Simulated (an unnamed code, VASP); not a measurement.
# CaRhO3 in two plane-wave programs

Aim: how closely do two programs agree when they are given the same cell, functional and k mesh?

Method: plane waves, with VASP 6.6.1 beside it; single point at PBE, DFT+U, in the unnamed code.

## (1) The starting structure

It takes space group Cmcm (No. 63, orthorhombic). Conventional cell: a = 3.113 Å, b = 9.802 Å, c = 7.298 Å, α = 90.00°, β = 90.00°, γ = 90.00°. Nearest to Ca lie 8 O at 2.31 to 2.51 Å. Rh has 6 O at 1.97 to 2.03 Å nearest. Nearest to O lie 2 Rh at 1.97 Å and 2 Ca at 2.31 Å. O has 2 Rh at 2.03 Å and 3 Ca at 2.44 to 2.51 Å nearest. Farther neighbours and most contacts between anions are not listed.

## (2) the unnamed code: single point, PBE, DFT+U

The unnamed code runs on its default PAW (the set named soft_2) files.

With cell and atoms fixed, the geometry can't cause a difference; cores, projectors, grids and the points listed under the comparison can.

input.yaml reads:

```yaml
crystal:
  lattice:
    - [3.1131418206, -9.8019218718, 0.0]
    - [3.1131418206, 0.0, 0.0]
    - [1.5565709103, -4.9009609359, 7.2975860801]
  atoms:
    - { symbol: Ca, position: [0.12483703, 0.25016297, 0.25] }
    - { symbol: Ca, position: [0.62483703, 0.25016297, 0.25] }
    - { symbol: Ca, position: [0.37516297, 0.74983703, 0.75] }
    - { symbol: Ca, position: [0.87516297, 0.74983703, 0.75] }
    - { symbol: Rh, position: [0.75, 0.0, 0.5], spin: 1.0 }
    - { symbol: Rh, position: [0.25, 0.0, 0.5], spin: -1.0 }
    - { symbol: Rh, position: [0.0, 0.0, 0.0], spin: 1.0 }
    - { symbol: Rh, position: [0.5, 0.0, 0.0], spin: -1.0 }
    - { symbol: O, position: [0.45050895, 0.92449105, 0.25] }
    - { symbol: O, position: [0.95050895, 0.92449105, 0.25] }
    - { symbol: O, position: [0.04949105, 0.07550895, 0.75] }
    - { symbol: O, position: [0.54949105, 0.07550895, 0.75] }
    - { symbol: O, position: [0.649509125, 0.62658867, 0.44780441] }
    - { symbol: O, position: [0.149509125, 0.62658867, 0.44780441] }
    - { symbol: O, position: [0.850490875, 0.37341133, 0.55219559] }
    - { symbol: O, position: [0.350490875, 0.37341133, 0.55219559] }
    - { symbol: O, position: [0.847313535, 0.62658867, 0.05219559] }
    - { symbol: O, position: [0.347313535, 0.62658867, 0.05219559] }
    - { symbol: O, position: [0.652686465, 0.37341133, 0.94780441] }
    - { symbol: O, position: [0.152686465, 0.37341133, 0.94780441] }
hamiltonian:
  xc: pbe
  pseudopotentials: { kind: paw }
  hubbard: { sites: [{ species: Rh, l: d, u_eff: 2.0 }] }
magnetization:
  spin_polarized: true
kpoints:
  mp_grid: { grid: [8, 8, 8] }
scf:
  occupations: { method: fermi_dirac, width: 0.05 }
  n_extra_bands: 13
output:
  forces: true
  stress: true
  eigenvalues: true
```

Run with:

```console
dft run input.yaml --threads 8 --pin off --max-ram 18432MiB --backend cpu --events-out ev --progress --plain --runs-dir out
```

Numbers of over 12 decimals in the logs are rounded to 6 here.

The program printed:

```text
Ca: projections on atomic orbitals take those of the free atom [Ne] 3s2 3p6 4s2, of charge +0.00 (hamiltonian.pseudopotentials.projection_atoms); the dataset's partial waves leave at most 2.9e-7 of an orbital's norm unspanned inside its sphere
Rh: projections on atomic orbitals take those of the free atom [Ar 3d10] 4s2 4p6 4d8 5s1, of charge +0.00 (hamiltonian.pseudopotentials.projection_atoms); the dataset's partial waves leave at most 8.9e-6 of an orbital's norm unspanned inside its sphere
O: projections on atomic orbitals take those of the free atom [He] 2s2 2p4, of charge +0.00 (hamiltonian.pseudopotentials.projection_atoms); the dataset's partial waves leave at most 1.9e-8 of an orbital's norm unspanned inside its sphere
scf.n_extra_bands = 13 over 90 filled bands (N_el = 180.0): the run solves 103 bands
Engine: dft, aarch64-unknown-linux-gnu
Pseudopotentials: kind: paw
Pseudopotential: Ca, paw, valence charge 10, recommended cutoff 420 eV (normal), Ca.paw
Pseudopotential: Rh, paw, valence charge 17, recommended cutoff 420 eV (normal), Rh.paw
Pseudopotential: O, paw, valence charge 6, recommended cutoff 420 eV (normal), O.paw
Functional definition: PBE
  parameter kappa = 0.804
  parameter beta = 0.066725
  exchange = pbe_x(kappa = kappa, mu = beta*pi^2/3)
  correlation = pbe_c(beta = beta)
Crystal: 20 atoms, lattice volume = 222.684 Å³
Basis set: ecut = 420 eV, 4369 PW (Γ), exchange–correlation on 144×48×120 points (8 copies of the dense FFT grid, shifted against one another)
Bands: 103, of which v1, the nominal top of the filled ones, is band 90 counted from 1 (89 counted from 0)
Symmetry: 4 space group operations
Space group: Imm2 (ITA 44), of the structure as read, at distance tolerance 6.1e-5 Å
Magnetic group: BNS 44.234 (UNI 332), of the structure as read, at distance tolerance 6.1e-5 Å
k-points: 95 of 512 (time reversal used)
Non-local potential: Ca, projectors of the file, l = 0: 3, l = 1: 2, l = 2: 2
Non-local potential: Rh, projectors of the file, l = 0: 3, l = 1: 2, l = 2: 2, l = 3: 1
Non-local potential: O, projectors of the file, l = 0: 2, l = 1: 2, l = 2: 1
PAW form: soft (Blöchl's): semilocal exchange-correlation on the pseudo side does not see the compensation charge
PAW one-centre angular grid: Ca, 110 points (default); XC on 64 Gauss nodes
PAW one-centre angular grid: Rh, 590 points (default); XC on 64 Gauss nodes
PAW one-centre angular grid: O, 110 points (default); XC on 64 Gauss nodes
Initial density: superposition of atomic densities (chi_scale 0.1, normalization cell, long waves kept (reshape's long-wave potential 0.05 eV rms))
Starting moments: Σ|m| = 4 μB on 4 of 20 sites
Starting magnetic order: antiferromagnet; a translation exchanges its spin sublattices: spin-degenerate at every k-point
Initial wavefunctions: pseudopotential atomic-orbital guess
Functional: x = pbe(κ = 0.804, μ = 0.219515), c = pbe(β = 0.066725)
SCF iter   1: F=—  HF=-39701.494395 eV  |F-HF|=—  |Δ(HF+E_count)|=         —  Δρ=7.79e-2 (↑7.79e-2 ↓7.79e-2)  dr2=9.12e1  dr2_m=7.83e-1  M=0.000 μB ∫|m|=4.089 μB  β_m=0.30  ethr=3.10e-3  ⟨swp⟩=11.0  Hψ=48344  notcnv=0  defer=17
preconditioner: auto → Kerker (q_TF=auto, 2.633 Å⁻¹)  [metal: Δε(μ)=0.005 eV  Ē_g=11.963 eV  σ=0.050 eV  W_gap=0.03  n_scr=66 (ndim 8)  ℏωp=29.4 eV  f_vac=0.000  D(μ)=11.43/eV (n_scr^D=110)]
spin=Collinear: Kerker preconditioning applied to the charge; magnetization (m = ρ↑ − ρ↓) channel mixes plain (no charge-response kernel on spin).
SCF iter   2: F=—  HF=-39692.738175 eV  |F-HF|=—  |Δ(HF+E_count)|=    8.76e0  Δρ=4.89e-2 (↑4.89e-2 ↓4.89e-2)  dr2=3.04e1  dr2_m=5.49e-1  M=0.000 μB ∫|m|=3.861 μB  β_m=0.30  ethr=3.10e-3  ⟨swp⟩=4.4  Hψ=21168  notcnv=0  defer=233
SCF iter   3: F=—  HF=-39687.788794 eV  |F-HF|=—  |Δ(HF+E_count)|=    4.95e0  Δρ=2.42e-2 (↑2.42e-2 ↓2.42e-2)  dr2=5.43e0  dr2_m=3.37e-1  M=0.000 μB ∫|m|=3.686 μB  β_m=0.30  ethr=3.10e-3  ⟨swp⟩=4.1  Hψ=20113  notcnv=0  defer=375
SCF iter   4: F=—  HF=-39686.525800 eV  |F-HF|=—  |Δ(HF+E_count)|=    1.26e0  Δρ=1.59e-2 (↑1.59e-2 ↓1.59e-2)  dr2=7.54e-1  dr2_m=2.11e-1  M=0.000 μB ∫|m|=3.661 μB  β_m=0.30  ethr=3.02e-3  ⟨swp⟩=3.5  Hψ=18655  notcnv=0  defer=374
SCF iter   5: F=—  HF=-39686.567147 eV  |F-HF|=—  |Δ(HF+E_count)|=   4.13e-2  Δρ=1.08e-2 (↑1.08e-2 ↓1.08e-2)  dr2=4.06e-1  dr2_m=1.29e-1  M=0.000 μB ∫|m|=3.636 μB  β_m=0.30  ethr=4.19e-4  ⟨swp⟩=4.0  Hψ=13683  notcnv=0  defer=315
SCF iter   6: F=—  HF=-39686.553128 eV  |F-HF|=—  |Δ(HF+E_count)|=   1.40e-2  Δρ=7.08e-3 (↑7.08e-3 ↓7.08e-3)  dr2=8.98e-2  dr2_m=8.31e-2  M=0.000 μB ∫|m|=3.604 μB  β_m=0.30  ethr=2.26e-4  ⟨swp⟩=2.8  Hψ=16992  notcnv=0  defer=314
SCF iter   7: F=—  HF=-39686.589265 eV  |F-HF|=—  |Δ(HF+E_count)|=   3.61e-2  Δρ=5.23e-3 (↑5.23e-3 ↓5.23e-3)  dr2=2.61e-2  dr2_m=5.03e-2  M=0.000 μB ∫|m|=3.604 μB  β_m=0.30  ethr=4.99e-5  ⟨swp⟩=2.0  Hψ=15079  notcnv=0  defer=313
SCF iter   8: F=—  HF=-39686.616752 eV  |F-HF|=—  |Δ(HF+E_count)|=   2.75e-2  Δρ=4.12e-3 (↑4.12e-3 ↓4.12e-3)  dr2=4.99e-3  dr2_m=3.28e-2  M=0.000 μB ∫|m|=3.591 μB  β_m=0.30  ethr=1.45e-5  ⟨swp⟩=2.1  Hψ=14419  notcnv=0  defer=313
Mixer restart at iter 8: flushing history
spin-set hold released at iteration 8 (site moments contracting): the magnetisation degrees of freedom join the quasi-Newton model from the next iteration; the mixer history was flushed
SCF iter   9: F=—  HF=-39686.631905 eV  |F-HF|=—  |Δ(HF+E_count)|=   1.52e-2  Δρ=3.28e-3 (↑3.28e-3 ↓3.28e-3)  dr2=3.39e-3  dr2_m=2.08e-2  M=0.000 μB ∫|m|=3.583 μB  β_m=0.63  ethr=2.77e-6  ⟨swp⟩=2.3  Hψ=14060  notcnv=0  defer=313
SCF iter  10: F=—  HF=-39686.653952 eV  |F-HF|=—  |Δ(HF+E_count)|=   2.20e-2  Δρ=5.79e-4 (↑5.79e-4 ↓5.79e-4)  dr2=9.23e-4  dr2_m=4.54e-4  M=0.000 μB ∫|m|=3.561 μB  β_m=0.76  ethr=1.88e-6  ⟨swp⟩=2.4  Hψ=18530  notcnv=0  defer=313
SCF iter  11: F=—  HF=-39686.654301 eV  |F-HF|=—  |Δ(HF+E_count)|=   3.48e-4  Δρ=3.41e-4 (↑3.41e-4 ↓3.41e-4)  dr2=9.14e-4  dr2_m=7.44e-5  M=0.000 μB ∫|m|=3.555 μB  β_m=0.73  ethr=5.13e-7  ⟨swp⟩=2.2  Hψ=15660  notcnv=0  defer=311
SCF iter  12: F=—  HF=-39686.654244 eV  |F-HF|=—  |Δ(HF+E_count)|=   5.66e-5  Δρ=9.55e-5 (↑9.55e-5 ↓9.55e-5)  dr2=9.92e-5  dr2_m=6.03e-6  M=0.000 μB ∫|m|=3.553 μB  β_m=0.86  ethr=5.08e-7  ⟨swp⟩=2.0  Hψ=13638  notcnv=0  defer=311
SCF iter  13: F=—  HF=-39686.654253 eV  |F-HF|=—  |Δ(HF+E_count)|=   8.83e-6  Δρ=7.85e-5 (↑7.85e-5 ↓7.85e-5)  dr2=7.66e-5  dr2_m=1.02e-6  M=0.000 μB ∫|m|=3.553 μB  β_m=0.82  ethr=5.51e-8  ⟨swp⟩=2.1  Hψ=14421  notcnv=0  defer=310
SCF iter  14: F=—  HF=-39686.654248 eV  |F-HF|=—  |Δ(HF+E_count)|=   5.25e-6  Δρ=4.28e-5 (↑4.28e-5 ↓4.28e-5)  dr2=1.97e-5  dr2_m=7.45e-7  M=0.000 μB ∫|m|=3.552 μB  β_m=0.90  ethr=4.25e-8  ⟨swp⟩=2.0  Hψ=12443  notcnv=0  defer=310
SCF iter  15: F=—  HF=-39686.654246 eV  |F-HF|=—  |Δ(HF+E_count)|=   1.12e-6  Δρ=1.80e-5 (↑1.80e-5 ↓1.80e-5)  dr2=4.72e-6  dr2_m=8.37e-8  M=0.000 μB ∫|m|=3.552 μB  β_m=0.87  ethr=1.10e-8  ⟨swp⟩=2.0  Hψ=13377  notcnv=0  defer=310
SCF iter  16: F=—  HF=-39686.654246 eV  |F-HF|=—  |Δ(HF+E_count)|=   3.60e-7  Δρ=1.23e-5 (↑1.23e-5 ↓1.23e-5)  dr2=1.26e-6  dr2_m=3.23e-8  M=0.000 μB ∫|m|=3.553 μB  β_m=0.77  ethr=2.62e-9  ⟨swp⟩=2.0  Hψ=14147  notcnv=0  defer=310
SCF iter  17: F=-39686.654246 eV  HF=-39686.654246 eV  |F-HF|=5.69e-8  |Δ(HF+E_count)|=   1.95e-7  Δρ=2.54e-6 (↑2.54e-6 ↓2.54e-6)  dr2=8.53e-8  dr2_m=1.85e-9  M=0.000 μB ∫|m|=3.553 μB  ethr=5.56e-11  ⟨swp⟩=14.5  Hψ=45062  notcnv=0
SCF 1 converged in 17 iterations: F = -39686.654246 eV  dr2 = 8.53e-8
  greatest PAW one-centre occupation: 1.000 electrons in one spin orbital (limit 2), on the Rh atom at site 7 (counted from 0), in its partial waves of l = 0
SCF converged after 17 iterations
Magnetization: 0.0000 μB (90.0000 up, 90.0000 down)
Absolute magnetization: 3.5119 μB (∫|ρ↑−ρ↓|, with the PAW one-centre terms)
Spin contamination: 1.6094 ħ² per cell (⟨S²⟩ above its minimum at these occupations)
Per-site moments (μB) at R_I (Å): [(0.00622355, 0.953468), (-0.00622355, 0.953468), (2.156378462353468e-17, 0.953468), (-1.295577259239345e-17, 0.953468), (0.419495, 0.812135), (-0.419495, 0.812135), (0.419495, 0.812135), (-0.419495, 0.812135), (-0.170688, 0.812135), (0.170688, 0.812135), (-4.155552572780213e-17, 0.812135), (3.486419105800523e-17, 0.812135), (0.107981, 0.836024), (-0.107981, 0.836024), (0.084662, 0.836024), (-0.084662, 0.836024), (0.107981, 0.836024), (-0.107981, 0.836024), (-0.084662, 0.836024), (0.084662, 0.836024)]
Free energy (F): -39686.654246 eV
Harris-Foulkes:  -39686.654246 eV  (|F-HF|=5.69e-8)
Internal energy: -39686.593837 eV  (E = F + TS)
E sigma→0 (E₀):  -39686.624042 eV
Entropy (-TS):   -0.060408 eV (-3.020 meV/atom)
Fermi energy:    11.413305 eV
--- Per-component energies (eV) ---
  E_band       = -1216.333553
  E_kinetic    = 5504.142531
  E_local      = -14842.992912  (includes V_loc(G=0)·N_el)
  E_nonlocal   = 2243.904629
  E_hartree    = 5293.934620
  E_xc         = -2323.244282
  E_vxc        = -2930.865959  (∫ρ·V_xc dr)
  E_hubbard    = 5.588662  (on-site DFT+U / exact-exchange correction)
  E_vhub       = -18.272159  (the Hubbard potential's part of the band-sum identity)
  E_paw        = -19671.301763  (= ΣΔE_a)
  E_vpaw       = -1760.157490  (= ΣTr[D̂ρ^β])
  E_aug_tail   = 0.033982  (compensation charges beyond the density's cutoff)
  E_ewald      = -15896.659306
  E_smearing   = -0.060408  (= −TS)
  E_closure    = -0.000000  (closes the sum)
  Σ components = -39686.654246   (vs F -39686.654246, Δ=0.00e0)
--- Forces (eV/Å), atoms counted from 1 ---
  atom   1  Ca    -0.00000000    -0.01619458    -0.00000000
  atom   2  Ca    -0.00000000    -0.01619458    -0.00000000
  atom   3  Ca     0.00000000    -0.03326585     0.00000000
  atom   4  Ca     0.00000000    -0.03326585    -0.00000000
  atom   5  Rh     0.00000000     0.01509848    -0.01662300
  atom   6  Rh     0.00000000     0.01509848    -0.01662300
  atom   7  Rh    -0.00000000     0.01509848     0.01662300
  atom   8  Rh    -0.00000000     0.01509848     0.01662300
  atom   9  O      0.00000000    -0.09032986    -0.00000000
  atom  10  O      0.00000000    -0.09032986    -0.00000000
  atom  11  O     -0.00000000     0.19288285     0.00000000
  atom  12  O     -0.00000000     0.19288285    -0.00000000
  atom  13  O      0.00000000     0.20708928    -0.10154713
  atom  14  O      0.00000000     0.20708928    -0.10154713
  atom  15  O     -0.00000000    -0.24863020     0.02508612
  atom  16  O     -0.00000000    -0.24863020     0.02508612
  atom  17  O     -0.00000000     0.20708928     0.10154713
  atom  18  O     -0.00000000     0.20708928     0.10154713
  atom  19  O      0.00000000    -0.24863020    -0.02508612
  atom  20  O      0.00000000    -0.24863020    -0.02508612
  max |Σ_I F_I| component: 4.15e-4 eV/Å
--- Stress (GPa, compression-positive) ---
        5.002926       0.000000      -0.000000
        0.000000       4.563944       0.000000
       -0.000000       0.000000       3.852843
  P = ⅓ Tr σ = 4.4732 GPa (44.732 kbar)
--- Band table (eV; the first three rows and the last of 190) ---
  k-point 0 ↑: bands = [... 86 lower, 10.9450, 11.0469, 11.0647, 11.4571, 11.5189, 11.8852, 13.7554, 14.2904, ... 9 higher]
  k-point 1 ↑: bands = [... 86 lower, 11.0191, 11.0715, 11.1783, 11.4802, 11.5278, 11.8671, 13.7684, 14.0353, ... 9 higher]
  k-point 2 ↑: bands = [... 86 lower, 11.0830, 11.1209, 11.2806, 11.5038, 11.5606, 11.8450, 13.6681, 13.8718, ... 9 higher]
  k-point 94 ↓: bands = [... 86 lower, 10.4633, 10.4740, 11.0389, 11.0676, 11.9023, 12.0468, 13.6644, 13.7124, ... 9 higher]
Occupation matrices written to <dir>
```

Run time: 2.2 min. Hardware: 8 threads of Arm Neoverse N1, shared host; peak memory 3.6 GiB.

The run ends at a pressure of 4.47 GPa, with forces up to 0.25 eV/Å.

(Continued in part 2 of 2.)

[Lines on the potential files, build, host, timing and source positions are cut from VASP's logs without a mark.]

[Logs are printed without paths, hosts, clocks, repeated set-up lines and the standing remarks that a program may print on its own settings, such as how far it seeks lower states.]

[Hosts, paths, dates, database ids (printed as entryN), source tags and the programs' standing remarks are cut or masked in the printed files.]
